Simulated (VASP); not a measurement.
# Shielding tensors and field gradients of CaO (Lime), part 2 of 3

Aim: NMR shielding tensors and field gradients of CaO (Lime). The cell is of the rock-salt type, one of the forms listed for this formula. The start is a cell from a database of measured crystal structures.

VASP 6.6.1, plane waves and PAW; the level of theory is named at each step.

So far. Step 2 (Ground state): The cell has a gap of 3.73 eV on this mesh.

## Step 3: Shielding tensors

This step: chemical shifts by linear response (GIPAW), PBE; plane waves and PAW (Ca_sv, O) (VASP 6.6.1).

LCHIMAG computes the induced currents by linear response. It needs tightly converged orbitals and a cutoff well above the default; LEFG adds the field gradients at no cost.

Contents of INCAR:

```
SYSTEM = CaO
PREC = Accurate
ENCUT = 560
EDIFF = 1E-09
NELM = 100
ISMEAR = 0
SIGMA = 0.01
LREAL = .FALSE.
ALGO = Normal
GGA = PE
NBANDS = 14
LWAVE = .FALSE.
LCHARG = .FALSE.
KPAR = 4
LCHIMAG = .TRUE.
LEFG = .TRUE.
DQ = 0.001
ICHIBARE = 1
LNMR_SYM_RED = .TRUE.
```

Contents of POSCAR:

```
CaO
1.0
    0.0000000000      2.4065000000      2.4065000000
    2.4065000000      0.0000000000      2.4065000000
    2.4065000000      2.4065000000      0.0000000000
Ca O
1 1
Direct
    0.0000000000      0.0000000000      0.0000000000
    0.5000000000      0.5000000000      0.5000000000
```

Contents of KPOINTS:

```
Automatic mesh
0
Gamma
8 8 8
0 0 0
```

The projector-augmented-wave data sets are Ca_sv and O (PBE family, release 64).

Launch:

```
$ mpirun -np 4 vasp_std
```

The log of the run:

```text
[... set-up lines as in an earlier step ...]
 entering main loop
       N       E                     dE             d eps       ncg     rms          rms(c)
DAV:   1     0.135219978584E+03    0.13522E+03   -0.90050E+03   812   0.123E+03
DAV:   2    -0.846659120196E+01   -0.14369E+03   -0.13216E+03  1046   0.313E+02
DAV:   3    -0.143438891343E+02   -0.58773E+01   -0.58482E+01   866   0.680E+01
DAV:   4    -0.145132471045E+02   -0.16936E+00   -0.16916E+00  1262   0.100E+01
DAV:   5    -0.145143485054E+02   -0.11014E-02   -0.11014E-02   874   0.944E-01    0.856E+00
DAV:   6    -0.128656467320E+02    0.16487E+01   -0.58500E+00   868   0.236E+01    0.363E+00
DAV:   7    -0.128058060707E+02    0.59841E-01   -0.53852E-01   980   0.737E+00    0.178E+00
DAV:   8    -0.128035275045E+02    0.22786E-02   -0.73837E-02   934   0.296E+00    0.340E-01
DAV:   9    -0.128028054628E+02    0.72204E-03   -0.78020E-03  1024   0.656E-01    0.121E-01
DAV:  10    -0.128035589579E+02   -0.75350E-03   -0.10920E-03   844   0.357E-01    0.631E-02
DAV:  11    -0.128035046399E+02    0.54318E-04   -0.12105E-04  1100   0.129E-01    0.635E-03
DAV:  12    -0.128035054947E+02   -0.85475E-06   -0.14217E-05   852   0.340E-02    0.543E-03
DAV:  13    -0.128035050769E+02    0.41777E-06   -0.15383E-06  1082   0.118E-02    0.491E-04
DAV:  14    -0.128035051262E+02   -0.49318E-07   -0.70960E-08   944   0.283E-03    0.210E-04
DAV:  15    -0.128035051426E+02   -0.16338E-07   -0.54953E-09  1014   0.873E-04    0.180E-04
DAV:  16    -0.128035051275E+02    0.15029E-07   -0.56076E-10   568   0.368E-04    0.472E-05
DAV:  17    -0.128035051309E+02   -0.33406E-08   -0.27785E-10   412   0.133E-04    0.753E-06
DAV:  18    -0.128035051315E+02   -0.59208E-09   -0.64781E-11   424   0.577E-05
ion   1
     0.0000000     0.0000000     0.0000000     0.0000000     0.0000000    -0.0000000
     0.0000398     0.0000000     0.0000000     0.0000000     0.0000000    -0.0000000
     0.0000548     0.0000000     0.0000000     0.0000000     0.0000000    -0.0000000
     0.0000754     0.0000000     0.0000000     0.0000000     0.0000000    -0.0000000
     0.0001039     0.0000000     0.0000000     0.0000000     0.0000000    -0.0000000

     0.0000000     0.0000000     0.0000000     0.0000000     0.0000000    -0.0000000
     0.0000398     0.0000000     0.0000000     0.0000000     0.0000000    -0.0000000
     0.0000548     0.0000000     0.0000000     0.0000000     0.0000000    -0.0000000
     0.0000754     0.0000000     0.0000000     0.0000000     0.0000000    -0.0000000
     0.0001039     0.0000000     0.0000000     0.0000000     0.0000000    -0.0000000

ion   2
     0.0000000     0.0000000    -0.0000000     0.0000000     0.0000000    -0.0000000
     0.0000293     0.0000000    -0.0000000     0.0000000     0.0000000    -0.0000000
     0.0000403     0.0000000    -0.0000000     0.0000000     0.0000000    -0.0000000
     0.0000555     0.0000000    -0.0000000     0.0000000     0.0000000    -0.0000000
     0.0000765     0.0000000    -0.0000000     0.0000000     0.0000000    -0.0000000

     0.0000000     0.0000000    -0.0000000     0.0000000     0.0000000    -0.0000000
     0.0000293     0.0000000    -0.0000000     0.0000000     0.0000000    -0.0000000
     0.0000403     0.0000000    -0.0000000     0.0000000     0.0000000    -0.0000000
     0.0000555     0.0000000    -0.0000000     0.0000000     0.0000000    -0.0000000
     0.0000765     0.0000000    -0.0000000     0.0000000     0.0000000    -0.0000000

   1 F= -.12803505E+02 E0= -.12803505E+02  d E =-.202314E-16
DAV:   1    -0.186949935141E+03   -0.18695E+03    0.00000E+00     0   0.000E+00
DAV:   2    -0.186949935141E+03    0.00000E+00    0.00000E+00     0   0.000E+00
BDIR= 1  IDIR= 2  IQ= -1
DAV:   1    -0.373883693975E+03   -0.37388E+03   -0.77174E-03   926   0.109E+00
DAV:   2    -0.373883737092E+03   -0.43117E-04   -0.43117E-04   890   0.175E-01
DAV:   3    -0.373883737283E+03   -0.19134E-06   -0.19129E-06  1226   0.111E-02
DAV:   4    -0.373883737284E+03   -0.48158E-09   -0.45650E-09   864   0.520E-04
       N       E                     dE             d eps       ncg     rms
RMM:   1    -0.499315268784E+02   -0.49932E+02   -0.11075E+02  1304   0.100E+02
RMM:   2    -0.522878811661E+02   -0.23564E+01   -0.77856E+00  1661   0.125E+01
RMM:   3    -0.524951537625E+02   -0.20727E+00   -0.57192E-01  1740   0.322E+00
RMM:   4    -0.525071276925E+02   -0.11974E-01   -0.38470E-02  1744   0.615E-01
RMM:   5    -0.525076991901E+02   -0.57150E-03   -0.13321E-03  1795   0.111E-01
RMM:   6    -0.525077371128E+02   -0.37923E-04   -0.13536E-04  1756   0.214E-02
RMM:   7    -0.525077397638E+02   -0.26510E-05   -0.53438E-06  1737   0.441E-03
RMM:   8    -0.525077400295E+02   -0.26571E-06   -0.90415E-07  1590   0.103E-03
RMM:   9    -0.525077400542E+02   -0.24697E-07   -0.27841E-08  1326   0.237E-04
RMM:  10    -0.525077400548E+02   -0.59077E-09   -0.93829E-10  1110   0.729E-05
BDIR= 1  IDIR= 2  IQ=  0
DAV:   1    -0.373899873630E+03   -0.37390E+03   -0.30002E-11   412   0.309E-05
DAV:   2    -0.373899873630E+03    0.22112E-10   -0.13312E-11   424   0.187E-05
       N       E                     dE             d eps       ncg     rms
RMM:   1    -0.499542732112E+02   -0.49954E+02   -0.11086E+02  1305   0.100E+02
RMM:   2    -0.523182514170E+02   -0.23640E+01   -0.78189E+00  1661   0.125E+01
RMM:   3    -0.525243915970E+02   -0.20614E+00   -0.56489E-01  1707   0.322E+00
RMM:   4    -0.525365146447E+02   -0.12123E-01   -0.39952E-02  1716   0.627E-01
RMM:   5    -0.525370977360E+02   -0.58309E-03   -0.13274E-03  1723   0.112E-01
RMM:   6    -0.525371337404E+02   -0.36004E-04   -0.12941E-04  1685   0.215E-02
RMM:   7    -0.525371364523E+02   -0.27120E-05   -0.51364E-06  1619   0.432E-03
RMM:   8    -0.525371367271E+02   -0.27480E-06   -0.96541E-07  1453   0.100E-03
RMM:   9    -0.525371367529E+02   -0.25723E-07   -0.25370E-08  1165   0.227E-04
RMM:  10    -0.525371367534E+02   -0.56770E-09   -0.82969E-10   998   0.718E-05
BDIR= 1  IDIR= 2  IQ=  1
DAV:   1    -0.373915795793E+03   -0.37392E+03   -0.77147E-03   920   0.109E+00
DAV:   2    -0.373915838930E+03   -0.43137E-04   -0.43137E-04   884   0.176E-01
DAV:   3    -0.373915839118E+03   -0.18869E-06   -0.18870E-06  1218   0.111E-02
DAV:   4    -0.373915839119E+03   -0.62357E-09   -0.61189E-09   864   0.620E-04
       N       E                     dE             d eps       ncg     rms
RMM:   1    -0.499768913420E+02   -0.49977E+02   -0.11096E+02  1306   0.100E+02
RMM:   2    -0.523475785315E+02   -0.23707E+01   -0.78423E+00  1660   0.126E+01
RMM:   3    -0.525538160250E+02   -0.20624E+00   -0.56420E-01  1736   0.322E+00
RMM:   4    -0.525659180253E+02   -0.12102E-01   -0.39830E-02  1749   0.628E-01
[...]
DAV:   2    -0.373911376067E+03   -0.43566E-04   -0.43566E-04   878   0.171E-01
DAV:   3    -0.373911376292E+03   -0.22513E-06   -0.22515E-06  1242   0.107E-02
DAV:   4    -0.373911376293E+03   -0.62937E-09   -0.58945E-09   852   0.537E-04
       N       E                     dE             d eps       ncg     rms
RMM:   1    -0.483707677413E+02   -0.48371E+02   -0.10682E+02  1398   0.101E+02
RMM:   2    -0.509199762944E+02   -0.25492E+01   -0.90216E+00  1679   0.129E+01
RMM:   3    -0.511628199965E+02   -0.24284E+00   -0.80200E-01  1810   0.373E+00
RMM:   4    -0.511775322742E+02   -0.14712E-01   -0.42926E-02  1760   0.719E-01
RMM:   5    -0.511784736881E+02   -0.94141E-03   -0.25701E-03  1853   0.163E-01
RMM:   6    -0.511785352977E+02   -0.61610E-04   -0.22945E-04  1774   0.311E-02
RMM:   7    -0.511785398523E+02   -0.45546E-05   -0.94185E-06  1789   0.687E-03
RMM:   8    -0.511785402342E+02   -0.38188E-06   -0.14517E-06  1669   0.164E-03
RMM:   9    -0.511785402676E+02   -0.33359E-07   -0.46201E-08  1421   0.374E-04
RMM:  10    -0.511785402686E+02   -0.10678E-08   -0.24988E-09  1185   0.101E-04
RMM:  11    -0.511785402687E+02   -0.73342E-10   -0.25748E-10  1059   0.514E-05
BDIR= 3  IDIR= 1  IQ=  0
DAV:   1    -0.373899873630E+03   -0.37390E+03   -0.30351E-11   412   0.309E-05
DAV:   2    -0.373899873630E+03   -0.48601E-10   -0.13670E-11   424   0.187E-05
       N       E                     dE             d eps       ncg     rms
RMM:   1    -0.483740269424E+02   -0.48374E+02   -0.10683E+02  1398   0.101E+02
RMM:   2    -0.509280956437E+02   -0.25541E+01   -0.90454E+00  1678   0.129E+01
RMM:   3    -0.511716058809E+02   -0.24351E+00   -0.80406E-01  1778   0.373E+00
RMM:   4    -0.511863766306E+02   -0.14771E-01   -0.43113E-02  1737   0.720E-01
RMM:   5    -0.511873229720E+02   -0.94634E-03   -0.25855E-03  1787   0.163E-01
RMM:   6    -0.511873852411E+02   -0.62269E-04   -0.23230E-04  1709   0.310E-02
RMM:   7    -0.511873898109E+02   -0.45698E-05   -0.92872E-06  1694   0.683E-03
RMM:   8    -0.511873901947E+02   -0.38382E-06   -0.14568E-06  1549   0.163E-03
RMM:   9    -0.511873902283E+02   -0.33563E-07   -0.44434E-08  1312   0.369E-04
RMM:  10    -0.511873902294E+02   -0.10645E-08   -0.24520E-09  1089   0.101E-04
RMM:  11    -0.511873902294E+02   -0.72980E-10   -0.26383E-10   962   0.509E-05
BDIR= 3  IDIR= 1  IQ=  1
DAV:   1    -0.373888577196E+03   -0.37389E+03   -0.78550E-03   938   0.107E+00
DAV:   2    -0.373888620714E+03   -0.43518E-04   -0.43519E-04   872   0.170E-01
DAV:   3    -0.373888620939E+03   -0.22422E-06   -0.22418E-06  1236   0.106E-02
DAV:   4    -0.373888620939E+03   -0.50068E-09   -0.58594E-09   866   0.533E-04
       N       E                     dE             d eps       ncg     rms
RMM:   1    -0.483769368071E+02   -0.48377E+02   -0.10685E+02  1398   0.101E+02
RMM:   2    -0.509357072407E+02   -0.25588E+01   -0.90682E+00  1678   0.129E+01
RMM:   3    -0.511798761551E+02   -0.24417E+00   -0.80610E-01  1808   0.374E+00
RMM:   4    -0.511947024710E+02   -0.14826E-01   -0.43288E-02  1760   0.720E-01
RMM:   5    -0.511956578177E+02   -0.95535E-03   -0.26057E-03  1852   0.163E-01
RMM:   6    -0.511957210387E+02   -0.63221E-04   -0.23613E-04  1775   0.313E-02
RMM:   7    -0.511957257530E+02   -0.47143E-05   -0.96457E-06  1788   0.691E-03
RMM:   8    -0.511957261526E+02   -0.39953E-06   -0.15232E-06  1669   0.166E-03
RMM:   9    -0.511957261879E+02   -0.35365E-07   -0.47378E-08  1419   0.377E-04
RMM:  10    -0.511957261890E+02   -0.11018E-08   -0.25630E-09  1186   0.103E-04
RMM:  11    -0.511957261891E+02   -0.76511E-10   -0.27592E-10  1058   0.518E-05
BDIR= 3  IDIR= 2  IQ= -1
DAV:   1    -0.373883693975E+03   -0.37388E+03   -0.77174E-03   926   0.109E+00
DAV:   2    -0.373883737092E+03   -0.43117E-04   -0.43117E-04   890   0.175E-01
DAV:   3    -0.373883737283E+03   -0.19127E-06   -0.19129E-06  1226   0.111E-02
DAV:   4    -0.373883737284E+03   -0.46902E-09   -0.45651E-09   864   0.520E-04
       N       E                     dE             d eps       ncg     rms
RMM:   1    -0.531881243268E+02   -0.53188E+02   -0.12229E+02  1328   0.102E+02
RMM:   2    -0.565844589764E+02   -0.33963E+01   -0.12266E+01  1658   0.142E+01
RMM:   3    -0.568770354491E+02   -0.29258E+00   -0.81769E-01  1768   0.382E+00
RMM:   4    -0.568932655991E+02   -0.16230E-01   -0.47767E-02  1749   0.763E-01
RMM:   5    -0.568942671216E+02   -0.10015E-02   -0.24991E-03  1804   0.170E-01
RMM:   6    -0.568943342948E+02   -0.67173E-04   -0.25642E-04  1744   0.344E-02
RMM:   7    -0.568943394476E+02   -0.51528E-05   -0.93699E-06  1709   0.726E-03
RMM:   8    -0.568943397769E+02   -0.32929E-06   -0.10775E-06  1632   0.186E-03
RMM:   9    -0.568943398006E+02   -0.23720E-07   -0.68062E-08  1365   0.431E-04
RMM:  10    -0.568943398022E+02   -0.16205E-08   -0.42245E-09  1146   0.120E-04
RMM:  11    -0.568943398024E+02   -0.13695E-09   -0.51229E-10   996   0.530E-05
BDIR= 3  IDIR= 2  IQ=  0
DAV:   1    -0.373899873630E+03   -0.37390E+03   -0.29987E-11   412   0.309E-05
DAV:   2    -0.373899873630E+03   -0.83560E-11   -0.13101E-11   424   0.187E-05
       N       E                     dE             d eps       ncg     rms
RMM:   1    -0.531687151035E+02   -0.53169E+02   -0.12219E+02  1328   0.102E+02
RMM:   2    -0.565512257065E+02   -0.33825E+01   -0.12202E+01  1658   0.142E+01
RMM:   3    -0.568424974635E+02   -0.29127E+00   -0.81532E-01  1740   0.382E+00
RMM:   4    -0.568586473087E+02   -0.16150E-01   -0.47505E-02  1722   0.762E-01
RMM:   5    -0.568596383472E+02   -0.99104E-03   -0.24849E-03  1747   0.169E-01
RMM:   6    -0.568597034395E+02   -0.65092E-04   -0.25018E-04  1685   0.342E-02
RMM:   7    -0.568597084239E+02   -0.49844E-05   -0.84566E-06  1631   0.717E-03
RMM:   8    -0.568597087135E+02   -0.28958E-06   -0.10023E-06  1529   0.183E-03
RMM:   9    -0.568597087344E+02   -0.20991E-07   -0.49700E-08  1267   0.420E-04
RMM:  10    -0.568597087359E+02   -0.14259E-08   -0.39975E-09  1066   0.118E-04
RMM:  11    -0.568597087360E+02   -0.13268E-09   -0.41201E-10   902   0.529E-05
BDIR= 3  IDIR= 2  IQ=  1
DAV:   1    -0.373915795793E+03   -0.37392E+03   -0.77147E-03   920   0.109E+00
DAV:   2    -0.373915838930E+03   -0.43137E-04   -0.43137E-04   884   0.176E-01
DAV:   3    -0.373915839118E+03   -0.18872E-06   -0.18870E-06  1218   0.111E-02
DAV:   4    -0.373915839119E+03   -0.60351E-09   -0.61197E-09   864   0.620E-04
       N       E                     dE             d eps       ncg     rms
RMM:   1    -0.531489015319E+02   -0.53149E+02   -0.12208E+02  1328   0.102E+02
RMM:   2    -0.565175025994E+02   -0.33686E+01   -0.12138E+01  1659   0.142E+01
RMM:   3    -0.568074707856E+02   -0.28997E+00   -0.81293E-01  1769   0.381E+00
RMM:   4    -0.568235370090E+02   -0.16066E-01   -0.47229E-02  1747   0.761E-01
RMM:   5    -0.568245195348E+02   -0.98253E-03   -0.24619E-03  1805   0.169E-01
RMM:   6    -0.568245845077E+02   -0.64973E-04   -0.24681E-04  1742   0.341E-02
RMM:   7    -0.568245894584E+02   -0.49507E-05   -0.91428E-06  1711   0.719E-03
RMM:   8    -0.568245897786E+02   -0.32020E-06   -0.10468E-06  1633   0.184E-03
RMM:   9    -0.568245898017E+02   -0.23042E-07   -0.66599E-08  1371   0.426E-04
RMM:  10    -0.568245898032E+02   -0.15834E-08   -0.41322E-09  1149   0.118E-04
RMM:  11    -0.568245898034E+02   -0.13290E-09   -0.49833E-10   996   0.532E-05
       N       E                     dE             d eps       ncg     rms
RLQ:   1    -0.162819866997E+01   -0.16282E+01   -0.19477E+01  1303   0.336E+01
RLQ:   2    -0.168757539701E+01   -0.59377E-01   -0.17603E-01  1441   0.132E+00
RLQ:   3    -0.169115407803E+01   -0.35787E-02   -0.90442E-03  1476   0.223E-01
RLQ:   4    -0.169136379652E+01   -0.20972E-03   -0.50953E-04  1468   0.494E-02
RLQ:   5    -0.169137827395E+01   -0.14477E-04   -0.48787E-05  1381   0.125E-02
RLQ:   6    -0.169137920575E+01   -0.93180E-06   -0.21036E-06  1167   0.256E-03
RLQ:   7    -0.169137926898E+01   -0.63234E-07   -0.24371E-07  1032   0.698E-04
RLQ:   8    -0.169137927264E+01   -0.36623E-08   -0.10954E-08   907   0.173E-04
RLQ:   9    -0.169137927290E+01   -0.25604E-09   -0.70527E-10   815   0.643E-05
```

Run time: 50 s. Hardware: 4 MPI ranks of Intel Xeon 6975P-C (Granite Rapids), shared host; peak memory 0.79 GiB.

OUTCAR, selected parts (step 3):

```text
The static configuration has the point symmetry O_h .

 Found     29 irreducible k-points:

   k-points           NKPTS =     29   k-points in BZ     NKDIM =     29   number of bands    NBANDS=     14

   ENCUT  =  560.0 eV  41.16 Ry    6.42 a.u.   6.57  6.57  6.57*2*pi/ulx,y,z

   NELECT =      16.0000    total number of electrons

  Total        0.3043211      0.3043211      0.3043211      0.0000000      0.0000000      0.0000000
  in kB       17.4926301     17.4926301     17.4926301      0.0000000      0.0000000      0.0000000
  external PRESSURE =      17.4926301 kB  Pullay stress =       0.0000000 kB

  energy-cutoff  :      560.00
  volume of cell :       27.87
      direct lattice vectors                 reciprocal lattice vectors
     0.000000000  2.406500000  2.406500000    -0.207770621  0.207770621  0.207770621
     2.406500000  0.000000000  2.406500000     0.207770621 -0.207770621  0.207770621
     2.406500000  2.406500000  0.000000000     0.207770621  0.207770621 -0.207770621

 POSITION                                       TOTAL-FORCE (eV/Angst)
 -----------------------------------------------------------------------------------
      0.00000      0.00000      0.00000        -0.000000     -0.000000     -0.000000
      2.40650      2.40650      2.40650         0.000000      0.000000      0.000000
 -----------------------------------------------------------------------------------
    total drift:                                0.000000      0.000000      0.000000

 Electric field gradients after diagonalization (V/A^2)
 (convention: |V_zz| > |V_xx| > |V_yy|)
----------------------------------------------------------------------
 ion       V_xx      V_yy      V_zz     asymmetry (V_yy - V_xx)/ V_zz
----------------------------------------------------------------------
   1      -0.000    -0.000     0.001       0.000
   2       0.001     0.001    -0.002       0.000
----------------------------------------------------------------------

  ORBITAL MAGNETIC SUSCEPTIBILITY, excluding core contribution
 -------------------------------------------------------------
  Approximate magnetic susceptibility, pGv (10^-6 cm^3/mole)
     1        -14.030776         -0.000000         -0.000000
     2          0.000000        -14.030776         -0.000000
     3          0.000000          0.000000        -14.030776
 -------------------------------------------------------------
  Approximate magnetic susceptibility, vGv (10^-6 cm^3/mole)
     1        -11.732023          0.000000          0.000000
     2          0.000000        -11.732023         -0.000000
     3          0.000000          0.000000        -11.732023

  CSA tensor (J. Mason, Solid State Nucl. Magn. Reson. 2, 285 (1993))
  for chemical shielding  (including the isotropic core contribution)

  BDIR labels direction of applied magnetic field (i.e. B0)
  For BDIR==1, B0 along x-axis, etc.
  Induced field listed along cartesian directions for each BDIR
 ------------------------------------------------------------------------------------------
                 EXCLUDING G=0 CONTRIBUTION              INCLUDING G=0 CONTRIBUTION
 ------------------------------------------------------------------------------------------
  ion  BDIR            X           Y           Z                X           Y           Z
          (   iso_shield        span        skew ) (   iso_shield        span        skew )
 ------------------------------------------------------------------------------------------
    1     1     949.6056      0.0000      0.0000         957.0949      0.0000      0.0000
          2       0.0000    949.6056      0.0000           0.0000    957.0949      0.0000
          3      -0.0000     -0.0000    949.6056          -0.0000     -0.0000    957.0949
          (     949.6056      0.0000      0.0000 ) (     957.0949      0.0000      0.0000 )

    2     1    -154.6181      0.0000      0.0000        -147.1288      0.0000      0.0000
          2      -0.0000   -154.6181      0.0000          -0.0000   -147.1288      0.0000
          3      -0.0000      0.0000   -154.6181          -0.0000     -0.0000   -147.1288
          (    -154.6181      0.0000      0.0000 ) (    -147.1288      0.0000      0.0000 )
 ------------------------------------------------------------------------------------------

[... 4 parts as in an earlier step ...]

[... 2 further parts left out ...]
```

This step gave:

```yaml
fermi_energy: 2.379 eV
pressure: 1.749 GPa
gap_on_the_k_mesh: 3.637 eV
least_direct_gap_on_the_k_mesh: 4.012 eV
```

Valence and core; the G = 0 term is that of a spherical sample. NMR shielding, by row:

```tsv
atom	isotropic shielding (ppm)	span (ppm)	skew	isotropic shielding without the G = 0 term (ppm)
Ca1	957.1	0	-	949.6
O2	-147.1	0	-	-154.6
```

Electric field gradients, by row:

```tsv
atom	Vxx (V/Å²)	Vyy (V/Å²)	Vzz (V/Å²)	asymmetry
Ca1	0	0	0.001	-
O2	0.001	0.001	-0.002	-
```

(Continued in part 3 of 3.)

[Lines on the potential files, build, host, timing and source positions are cut from VASP's logs without a mark.]

[Logs are printed without paths, hosts, clocks, repeated set-up lines and the standing remarks that a program may print on its own settings, such as how far it seeks lower states.]

[Hosts, paths, dates, database ids (printed as entryN), source tags and the programs' standing remarks are cut or masked in the printed files.]
